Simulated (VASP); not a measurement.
# Band-edge properties of SnSe2, part 5 of 10

Wanted: where the band edges of SnSe2 lie, how heavy the carriers are and how strain moves the gap. The start is a cell from a database of measured crystal structures.

VASP 6.6.1, plane waves and PAW; the level of theory is named at each step.

So far, least gap on mesh and path (eV): step 3 (bands on a dense mesh, PBE) 0.492; step 4 (bands with spin-orbit coupling, PBE, spin-orbit coupling) 0.501; step 6 (bands on the mesh of the strain series, PBE) 0.523.

## 7. Strained cell, atoms relaxed, strain hydrostatic -0.5 %

Level of this step: PBE; plane waves and PAW (Sn_d, Se) (VASP).

Strain can move atoms inside the cell where symmetry leaves them free, so a relaxation comes before the gap is read.

Contents of INCAR:

```
SYSTEM = SnSe2
PREC = Accurate
ENCUT = 400
EDIFF = 1E-06
NELM = 100
ISMEAR = 0
SIGMA = 0.02
LREAL = .FALSE.
ALGO = Normal
GGA = PE
NBANDS = 19
LORBIT = 11
LWAVE = .FALSE.
LCHARG = .FALSE.
KPAR = 4
IBRION = 2
NSW = 30
ISIF = 2
EDIFFG = -0.003
```

Contents of POSCAR:

```
SnSe2
1.0
    3.7919450806      0.0000000000      0.0000000000
   -1.8959725398      3.2839207696      0.0000000000
    0.0000000000      0.0000000000      6.1053200000
Sn Se
1 2
Direct
    0.0000000000      0.0000000000      0.0000000000
    0.3333333330      0.6666666670      0.2616983547
    0.6666666670      0.3333333330      0.7383016453
```

Contents of KPOINTS:

```
Automatic mesh
0
Gamma
8 8 6
0 0 0
```

The projector-augmented-wave data sets are Sn_d and Se (PBE family, release 64).

Launch:

```console
> mpirun -np 4 vasp_std
```

The program printed:

```text
[... set-up lines as in an earlier step ...]
 entering main loop
       N       E                     dE             d eps       ncg     rms          rms(c)
DAV:   1     0.180838473390E+03    0.18084E+03   -0.10720E+04  1939   0.130E+03
DAV:   2     0.715620360874E+01   -0.17368E+03   -0.16829E+03  2081   0.342E+02
DAV:   3    -0.114312352859E+02   -0.18587E+02   -0.18189E+02  2259   0.106E+02
DAV:   4    -0.120215742957E+02   -0.59034E+00   -0.58941E+00  2314   0.203E+01
DAV:   5    -0.120351893010E+02   -0.13615E-01   -0.13614E-01  2532   0.310E+00    0.506E+00
DAV:   6    -0.117979933996E+02    0.23720E+00   -0.51082E-01  2838   0.761E+00    0.325E+00
DAV:   7    -0.117806748965E+02    0.17319E-01   -0.15315E-01  2188   0.252E+00    0.100E+00
DAV:   8    -0.117807138210E+02   -0.38924E-04   -0.11286E-02  2366   0.102E+00    0.279E-01
DAV:   9    -0.117811651586E+02   -0.45134E-03   -0.14640E-03  2117   0.280E-01    0.841E-02
DAV:  10    -0.117811730204E+02   -0.78619E-05   -0.11588E-04  2397   0.747E-02    0.340E-02
DAV:  11    -0.117812018971E+02   -0.28877E-04   -0.45758E-05  2011   0.383E-02    0.756E-03
DAV:  12    -0.117812021059E+02   -0.20877E-06   -0.19675E-06  1975   0.113E-02
   1 F= -.11781202E+02 E0= -.11781202E+02  d E =-.117812E+02
 curvature:   0.00 expect dE= 0.000E+00 dE for cont linesearch  0.000E+00
 trial: gam= 0.00000 g(F)=  0.149E-02 g(S)=  0.000E+00 ort = 0.000E+00 (trialstep = 0.100E+01)
 search vector abs. value=  0.149E-02
 bond charge predicted
       N       E                     dE             d eps       ncg     rms          rms(c)
DAV:   1    -0.117821136218E+02   -0.91172E-03   -0.60362E-02  1912   0.103E+00    0.683E-02
DAV:   2    -0.117823406509E+02   -0.22703E-03   -0.26611E-03  2150   0.257E-01    0.196E-02
DAV:   3    -0.117823339720E+02    0.66790E-05   -0.28430E-05  2317   0.378E-02    0.134E-02
DAV:   4    -0.117823310134E+02    0.29586E-05   -0.55023E-06  2121   0.133E-02    0.572E-03
DAV:   5    -0.117823297922E+02    0.12212E-05   -0.87652E-07  1085   0.572E-03    0.168E-03
DAV:   6    -0.117823296866E+02    0.10560E-06   -0.13132E-07   971   0.374E-03
   2 F= -.11782330E+02 E0= -.11782330E+02  d E =-.112758E-02
 trial-energy change:   -0.001128  1 .order   -0.001130   -0.001493   -0.000767
 step:   2.0548(harm=  2.0548)  dis= 0.01233  next Energy=   -11.782736 (dE=-0.153E-02)
 bond charge predicted
       N       E                     dE             d eps       ncg     rms          rms(c)
DAV:   1    -0.117824903000E+02   -0.16051E-03   -0.67042E-02  1906   0.109E+00    0.731E-02
DAV:   2    -0.117827420163E+02   -0.25172E-03   -0.29476E-03  2159   0.270E-01    0.212E-02
DAV:   3    -0.117827348353E+02    0.71811E-05   -0.31453E-05  2298   0.396E-02    0.142E-02
DAV:   4    -0.117827317527E+02    0.30826E-05   -0.59426E-06  2136   0.137E-02    0.606E-03
DAV:   5    -0.117827304548E+02    0.12978E-05   -0.93196E-07  1046   0.593E-03    0.174E-03
DAV:   6    -0.117827303557E+02    0.99145E-07   -0.14143E-07   965   0.380E-03
   3 F= -.11782730E+02 E0= -.11782730E+02  d E =-.152825E-02
 curvature:  -1.03 expect dE=-0.272E-07 dE for cont linesearch -0.272E-07
 trial: gam=-0.00419 g(F)=  0.264E-07 g(S)=  0.000E+00 ort = 0.628E-05 (trialstep = 0.121E+01)
 search vector abs. value=  0.100E-09
 reached required accuracy - stopping structural energy minimisation
```

It took 17 s on 4 MPI ranks of AMD EPYC 9R45, shared host; peak memory 0.71 GiB; 54 s of CPU time.

Parts of OUTCAR (step 7):

```text
   ENCUT  =  400.0 eV  29.40 Ry    5.42 a.u.   6.18  6.18  9.96*2*pi/ulx,y,z

   NELECT =      26.0000    total number of electrons

 E-fermi :   4.5794

 k-point     1 :       0.0000    0.0000    0.0000
  band No.  band energies     occupation
    ...
      9       3.8832      2.00000
     10       3.8832      2.00000
     11       4.0759      2.00000
     12       4.0759      2.00000
     13       4.2420      2.00000
     14       5.3768      0.00000
     15       7.5737      0.00000
     16       9.1031      0.00000
     17       9.1031      0.00000
     18      12.4183      0.00000
    ...

  Total        1.8361028      1.8361028      1.1227993      0.0000000     -0.0000000      0.0000000
  in kB       38.6940719     38.6940719     23.6618973      0.0000000     -0.0000000      0.0000000
  external PRESSURE =      33.6833470 kB  Pullay stress =       0.0000000 kB

 POSITION                                       TOTAL-FORCE (eV/Angst)
 -----------------------------------------------------------------------------------
      0.00000      0.00000      0.00000        -0.000000      0.000000      0.000000
     -0.00000      2.18928      1.61009        -0.000000      0.000000      0.000524
      1.89597      1.09464      4.49523         0.000000      0.000000     -0.000524
 -----------------------------------------------------------------------------------
    total drift:                                0.000000      0.000000     -0.000000

  FREE ENERGIE OF THE ION-ELECTRON SYSTEM (eV)
  ---------------------------------------------------
  free  energy   TOTEN  =       -11.7827303557 eV

  energy  without entropy=      -11.7827303557  energy(sigma->0) =      -11.78273036

[... 5 parts as in an earlier step ...]

[... 12 further parts left out ...]
```

Relaxation path:

```
step  energy less that of the first step (eV)  largest force (eV/Å)
   1                                   0.0000                0.1244
   2                                  -0.0011                0.0639
   3                                  -0.0015                0.0005
```

The atoms that moved most (Å):

```csv
atom,dx,dy,dz,length
Se2,0.000,0.000,0.012,0.012
Se3,0.000,0.000,-0.012,0.012
```

Final coordinates:

```cif
data_structure
_symmetry_space_group_name_H-M 'P 1'
_symmetry_Int_Tables_number 1
_cell_length_a 3.7919
_cell_length_b 3.7919
_cell_length_c 6.1053
_cell_angle_alpha 90.000
_cell_angle_beta 90.000
_cell_angle_gamma 120.000
_cell_volume 76.03
loop_
_atom_site_label
_atom_site_type_symbol
_atom_site_fract_x
_atom_site_fract_y
_atom_site_fract_z
_atom_site_occupancy
Sn1 Sn 0.00000 0.00000 0.00000 1
Se2 Se 0.33333 0.66667 0.26372 1
Se3 Se 0.66667 0.33333 0.73628 1
```

This step gave:

```yaml
electronic_steps: 24
bands: 19
free_energy_toten: -11.78 eV
fermi_energy: 4.579 eV
pressure: 3.368 GPa
valence_top_at_k: 0.125, 0, 0.1667
gap_on_the_k_mesh: 0.5324 eV
least_direct_gap_on_the_k_mesh: 1.135 eV
```

The relaxation ends 0.5 meV an atom lower, with a largest force of 5.2e-4 eV/Å.

## 8. Bands of the strained cell, strain hydrostatic -0.5 %

The gap is read at the strained, relaxed geometry.

INCAR: that of step 7 with these lines changed.

```diff
@@ -10,3 +10,3 @@
 GGA = PE
-NBANDS = 19
+NBANDS = 26
 LORBIT = 11
@@ -15,5 +15,2 @@
 KPAR = 4
-IBRION = 2
-NSW = 30
 ISIF = 2
-EDIFFG = -0.003
```

Contents of POSCAR:

```
SnSe2
1.0
    3.7919450806      0.0000000000      0.0000000000
   -1.8959725398      3.2839207696      0.0000000000
    0.0000000000      0.0000000000      6.1053200000
Sn Se
1 2
Direct
    0.0000000000      0.0000000000      0.0000000000
    0.3333333330      0.6666666670      0.2637183865
    0.6666666670      0.3333333330      0.7362816135
```

KPOINTS is that of step 7.

Contents of KPOINTS_OPT:

```
Line mode
16
Line-mode
Reciprocal
  0.00000000   0.00000000   0.00000000 GAMMA
  0.50000000   0.00000000   0.00000000 M

  0.50000000   0.00000000   0.00000000 M
  0.33333333   0.33333333   0.00000000 K

  0.33333333   0.33333333   0.00000000 K
  0.00000000   0.00000000   0.00000000 GAMMA

  0.00000000   0.00000000   0.00000000 GAMMA
  0.00000000   0.00000000   0.50000000 A

  0.00000000   0.00000000   0.50000000 A
  0.50000000   0.00000000   0.50000000 L

  0.50000000   0.00000000   0.50000000 L
  0.33333333   0.33333333   0.50000000 H

  0.33333333   0.33333333   0.50000000 H
  0.00000000   0.00000000   0.50000000 A

  0.50000000   0.00000000   0.50000000 L
  0.50000000   0.00000000   0.00000000 M

  0.33333333   0.33333333   0.00000000 K
  0.33333333   0.33333333   0.50000000 H
```

Launch:

```console
> mpirun -np 4 vasp_std
```

The program printed:

```text
[... set-up lines as in an earlier step ...]
 entering main loop
       N       E                     dE             d eps       ncg     rms          rms(c)
DAV:   1     0.185387393704E+03    0.18539E+03   -0.99278E+03  2788   0.964E+02
DAV:   2     0.101756911314E+02   -0.17521E+03   -0.16484E+03  2762   0.298E+02
DAV:   3    -0.113621776125E+02   -0.21538E+02   -0.21164E+02  3232   0.885E+01
DAV:   4    -0.120186462030E+02   -0.65647E+00   -0.65576E+00  3060   0.166E+01
DAV:   5    -0.120332184984E+02   -0.14572E-01   -0.14571E-01  3570   0.251E+00    0.502E+00
DAV:   6    -0.117991249049E+02    0.23409E+00   -0.41248E-01  3830   0.550E+00    0.317E+00
DAV:   7    -0.117820476988E+02    0.17077E-01   -0.11984E-01  3206   0.179E+00    0.103E+00
DAV:   8    -0.117822908351E+02   -0.24314E-03   -0.96921E-03  3216   0.725E-01    0.262E-01
DAV:   9    -0.117826950760E+02   -0.40424E-03   -0.12310E-03  2846   0.208E-01    0.760E-02
DAV:  10    -0.117827052005E+02   -0.10124E-04   -0.11564E-04  3248   0.576E-02    0.299E-02
DAV:  11    -0.117827292978E+02   -0.24097E-04   -0.31771E-05  2826   0.294E-02    0.665E-03
DAV:  12    -0.117827298932E+02   -0.59538E-06   -0.10011E-06  2648   0.573E-03
   1 F= -.11782730E+02 E0= -.11782730E+02  d E =-.210703E-36
 Start KPOINTS_OPT (optional k-point list driver)
k-point batch [1-50\144]
       N       E                     dE             ncg
DAV:   1     0.969211586732E+03   -0.24670E+05     2768
DAV:   2    -0.786632207190E+04   -0.88355E+04     2768
DAV:   3    -0.898274523968E+04   -0.11164E+04     3114
DAV:   4    -0.901872627227E+04   -0.35981E+02     3122
DAV:   5    -0.901953567190E+04   -0.80940E+00     3518
DAV:   6    -0.901955839126E+04   -0.22719E-01     3248
DAV:   7    -0.901955949496E+04   -0.11037E-02     3884
DAV:   8    -0.901955950363E+04   -0.86718E-05     2658
DAV:   9    -0.901955950419E+04   -0.56314E-06     2332
[...]
k-point batch [101-144\144]
       N       E                     dE             ncg
DAV:   1     0.562966842684E+04   -0.30184E+05     2418
DAV:   2    -0.212266287638E+04   -0.77523E+04     2424
DAV:   3    -0.308667217934E+04   -0.96401E+03     2878
DAV:   4    -0.311596269941E+04   -0.29291E+02     2736
DAV:   5    -0.311662545930E+04   -0.66276E+00     3140
DAV:   6    -0.311664584131E+04   -0.20382E-01     2932
DAV:   7    -0.311664675545E+04   -0.91414E-03     3422
DAV:   8    -0.311664676358E+04   -0.81391E-05     2350
DAV:   9    -0.311664676407E+04   -0.48934E-06     2078
```

Wall time 32 s (4 MPI ranks); peak memory 0.89 GiB.

From OUTCAR (step 8):

```text
   NELECT =      26.0000    total number of electrons

 E-fermi :   4.5816

 k-point     1 :       0.0000    0.0000    0.0000
  band No.  band energies     occupation
    ...
      9       3.8831      2.00000
     10       3.8831      2.00000
     11       4.0758      2.00000
     12       4.0758      2.00000
     13       4.2418      2.00000
     14       5.3765      0.00000
     15       7.5735      0.00000
     16       9.1030      0.00000
     17       9.1030      0.00000
     18      12.4182      0.00000
    ...

  Total        1.8390584      1.8390584      1.1244728      0.0000000      0.0000000      0.0000000
  in kB       38.7563588     38.7563588     23.6971659      0.0000000      0.0000000      0.0000000
  external PRESSURE =      33.7366279 kB  Pullay stress =       0.0000000 kB

 POSITION                                       TOTAL-FORCE (eV/Angst)
 -----------------------------------------------------------------------------------
      0.00000      0.00000      0.00000        -0.000000      0.000000      0.000000
     -0.00000      2.18928      1.61009         0.000000     -0.000000      0.000472
      1.89597      1.09464      4.49523        -0.000000      0.000000     -0.000472
 -----------------------------------------------------------------------------------
    total drift:                                0.000000      0.000000     -0.000000

  FREE ENERGIE OF THE ION-ELECTRON SYSTEM (eV)
  ---------------------------------------------------
  free  energy   TOTEN  =       -11.7827298932 eV

  energy  without entropy=      -11.7827298932  energy(sigma->0) =      -11.78272989

[... 8 parts as in an earlier step ...]

[... 9 further parts left out ...]
```

Numbers from this step:

* electronic steps: 12
* bands: 26
* Fermi energy: 4.582 eV
* pressure: 3.374 GPa
* least gap on mesh and path: 0.5029 eV
* least direct gap on mesh and path: 1.135 eV
* valence top at k: 0.08889, 0.08889, 0

Electronic bands along the path, in eV, zero at the valence-band top; v1 is the highest filled band, c1 the lowest empty one:

| point | v4 | v3 | v2 | v1 | c1 | c2 | c3 | c4 |
| --- | --- | --- | --- | --- | --- | --- | --- | --- |
| Γ | -0.55 | -0.36 | -0.36 | -0.19 | 0.94 | 3.14 | 4.67 | 4.67 |
| 0.53 of the way | -2.59 | -1.93 | -0.43 | -0.13 | 1.82 | 3.84 | 5.16 | 5.53 |
| M | -3.22 | -2.52 | -1.63 | -0.30 | 1.19 | 3.61 | 5.04 | 5.08 |
| 0.53 of the way | -3.22 | -3.07 | -1.62 | -1.49 | 1.19 | 5.22 | 5.37 | 6.12 |
| K | -3.60 | -3.33 | -1.90 | -1.90 | 0.86 | 6.18 | 6.18 | 7.05 |
| 0.47 of the way | -3.50 | -1.52 | -1.44 | -0.37 | 1.86 | 4.98 | 5.09 | 5.57 |
| Γ | -0.55 | -0.36 | -0.36 | -0.19 | 0.94 | 3.14 | 4.67 | 4.67 |
| 0.53 of the way | -0.66 | -0.66 | -0.21 | -0.21 | 2.02 | 3.12 | 4.47 | 4.47 |
| A | -0.70 | -0.70 | -0.13 | -0.13 | 2.62 | 3.01 | 4.33 | 4.33 |
| 0.47 of the way | -2.00 | -1.54 | -1.51 | -0.47 | 1.60 | 4.51 | 5.45 | 5.63 |
| L | -2.27 | -2.10 | -1.03 | -0.84 | 0.60 | 3.88 | 4.58 | 5.67 |
| 0.47 of the way | -3.41 | -2.80 | -0.71 | -0.57 | 1.41 | 4.07 | 5.01 | 5.38 |
| H | -4.27 | -3.83 | -0.45 | -0.45 | 2.23 | 4.18 | 4.18 | 5.74 |
| 0.47 of the way | -2.83 | -2.20 | -1.04 | -0.92 | 2.03 | 4.46 | 5.51 | 5.67 |
| A | -0.70 | -0.70 | -0.13 | -0.13 | 2.62 | 3.01 | 4.33 | 4.33 |
| jump to L | -2.27 | -2.10 | -1.03 | -0.84 | 0.60 | 3.88 | 4.58 | 5.67 |
| 0.53 of the way | -2.83 | -2.42 | -1.10 | -0.54 | 0.68 | 3.86 | 5.38 | 5.46 |
| M | -3.22 | -2.52 | -1.63 | -0.30 | 1.19 | 3.61 | 5.04 | 5.08 |
| jump to K | -3.60 | -3.33 | -1.90 | -1.90 | 0.86 | 6.18 | 6.18 | 7.05 |
| 0.47 of the way | -3.97 | -3.57 | -1.23 | -1.23 | 1.42 | 5.22 | 5.22 | 6.52 |
| H | -4.27 | -3.83 | -0.45 | -0.45 | 2.23 | 4.18 | 4.18 | 5.74 |

Of the projections kept (Sn, Se), the largest for each band there; the rest of the weight can lie on other orbitals:

| point | v4 | v3 | v2 | v1 | c1 | c2 | c3 | c4 |
| --- | --- | --- | --- | --- | --- | --- | --- | --- |
| Γ | Se 0.80 | Se 0.93 | Se 0.93 | Se 0.85 | Se 0.58 | Sn 0.54 | Sn 0.72 | Sn 0.72 |
| M | Se 0.76 | Se 0.70 | Se 0.84 | Se 0.93 | Se 0.61 | Sn 0.57 | Sn 0.60 | Se 0.65 |
| K | Se 0.67 | Se 0.64 | Se 0.92 | Se 0.92 | Se 0.58 | Se 0.63 | Se 0.63 | Sn 0.50 |
| Γ | Se 0.80 | Se 0.93 | Se 0.93 | Se 0.85 | Se 0.58 | Sn 0.54 | Sn 0.72 | Sn 0.72 |
| A | Se 0.82 | Se 0.82 | Se 0.92 | Se 0.92 | Se 0.62 | Sn 0.63 | Sn 0.75 | Sn 0.75 |
| L | Se 0.67 | Se 0.72 | Se 0.88 | Se 0.93 | Se 0.58 | Se 0.64 | Sn 0.58 | Sn 0.52 |

Between step 6 and this run (strain hydrostatic -0.5 %) the value for the least gap on mesh and path moves from 0.523 eV to 0.503 eV.

## 9. Strained cell, atoms relaxed, strain hydrostatic 0.5 %

INCAR: that of step 8 with these lines changed.

```diff
@@ -10,3 +10,3 @@
 GGA = PE
-NBANDS = 26
+NBANDS = 19
 LORBIT = 11
@@ -15,2 +15,5 @@
 KPAR = 4
+IBRION = 2
+NSW = 30
 ISIF = 2
+EDIFFG = -0.003
```

Contents of POSCAR:

```
SnSe2
1.0
    3.8300550814      0.0000000000      0.0000000000
   -1.9150275402      3.3169249984      0.0000000000
    0.0000000000      0.0000000000      6.1666800000
Sn Se
1 2
Direct
    0.0000000000      0.0000000000      0.0000000000
    0.3333333330      0.6666666670      0.2616983547
    0.6666666670      0.3333333330      0.7383016453
```

KPOINTS is that of step 8.

Launch:

```console
> mpirun -np 4 vasp_std
```

The program printed:

```text
[... set-up lines as in an earlier step ...]
 entering main loop
       N       E                     dE             d eps       ncg     rms          rms(c)
DAV:   1     0.182014629916E+03    0.18201E+03   -0.10574E+04  1914   0.131E+03
DAV:   2     0.791752908504E+01   -0.17410E+03   -0.16913E+03  2070   0.337E+02
DAV:   3    -0.114328758020E+02   -0.19350E+02   -0.18755E+02  2326   0.107E+02
DAV:   4    -0.120586357105E+02   -0.62576E+00   -0.62466E+00  2237   0.205E+01
[...]
DAV:  10    -0.118207802178E+02   -0.10413E-04   -0.12291E-04  2387   0.754E-02    0.330E-02
DAV:  11    -0.118208094660E+02   -0.29248E-04   -0.46463E-05  1987   0.386E-02    0.863E-03
DAV:  12    -0.118208094385E+02    0.27507E-07   -0.22119E-06  2008   0.119E-02
   1 F= -.11820809E+02 E0= -.11820809E+02  d E =-.118208E+02
[...]
2 F= -.11821913E+02 E0= -.11821913E+02  d E =-.110333E-02
[...]
3 F= -.11822379E+02 E0= -.11822379E+02  d E =-.156997E-02
[...]
4 F= -.11822384E+02 E0= -.11822384E+02  d E =-.157434E-02
[...]
reached required accuracy - stopping structural energy minimisation
```

It took 18 s on 4 MPI ranks; peak memory 0.73 GiB; 56 s of CPU time.

Parts of OUTCAR (step 9):

```text
  Total        1.0953354      1.0953354      0.8148016      0.0000000      0.0000000      0.0000000
  in kB       22.4009086     22.4009086     16.6636583      0.0000000      0.0000000      0.0000000
  external PRESSURE =      20.4884918 kB  Pullay stress =       0.0000000 kB

 POSITION                                       TOTAL-FORCE (eV/Angst)
 -----------------------------------------------------------------------------------
      0.00000      0.00000      0.00000         0.000000      0.000000      0.000000
     -0.00000      2.21128      1.60098        -0.000000     -0.000000     -0.000233
      1.91503      1.10564      4.56570         0.000000      0.000000      0.000233
 -----------------------------------------------------------------------------------
    total drift:                               -0.000000     -0.000000     -0.000000

  FREE ENERGIE OF THE ION-ELECTRON SYSTEM (eV)
  ---------------------------------------------------
  free  energy   TOTEN  =       -11.8223837746 eV

  energy  without entropy=      -11.8223837746  energy(sigma->0) =      -11.82238377

[... 2 parts as in an earlier step ...]

[... 2 further parts left out ...]
[key lines of the parts left out:]
E-fermi :   4.1605
```

The steps of the relaxation:

```csv
step,energy less that of the first step (eV),largest force (eV/Å)
1,0.0000,0.1214
2,-0.0011,0.0661
3,-0.0016,0.0050
4,-0.0016,0.0002
```

The atoms that moved most (Å):

| atom | dx | dy | dz | length |
| --- | --- | --- | --- | --- |
| Se3 | 0.000 | 0.000 | 0.013 | 0.013 |
| Se2 | 0.000 | 0.000 | -0.013 | 0.013 |

Final coordinates:

```cif
data_structure
_symmetry_space_group_name_H-M 'P 1'
_symmetry_Int_Tables_number 1
_cell_length_a 3.8301
_cell_length_b 3.8301
_cell_length_c 6.1667
_cell_angle_alpha 90.000
_cell_angle_beta 90.000
_cell_angle_gamma 120.000
_cell_volume 78.34
loop_
_atom_site_label
_atom_site_type_symbol
_atom_site_fract_x
_atom_site_fract_y
_atom_site_fract_z
_atom_site_occupancy
Sn1 Sn 0.00000 0.00000 0.00000 1
Se2 Se 0.33333 0.66667 0.25962 1
Se3 Se 0.66667 0.33333 0.74038 1
```

The relaxation ends 0.5 meV an atom lower, with a largest force of 2.3e-4 eV/Å.

[end of part 5 of 10]

[Lines on the potential files, build, host, timing and source positions are cut from VASP's logs without a mark.]

[Logs are printed without paths, hosts, clocks, repeated set-up lines and the standing remarks that a program may print on its own settings, such as how far it seeks lower states.]

[Hosts, paths, dates, database ids (printed as entryN), source tags and the programs' standing remarks are cut or masked in the printed files.]

[In band tables of VASP the shares of atoms and orbitals are scaled to a sum of 1 inside the atoms' spheres.]
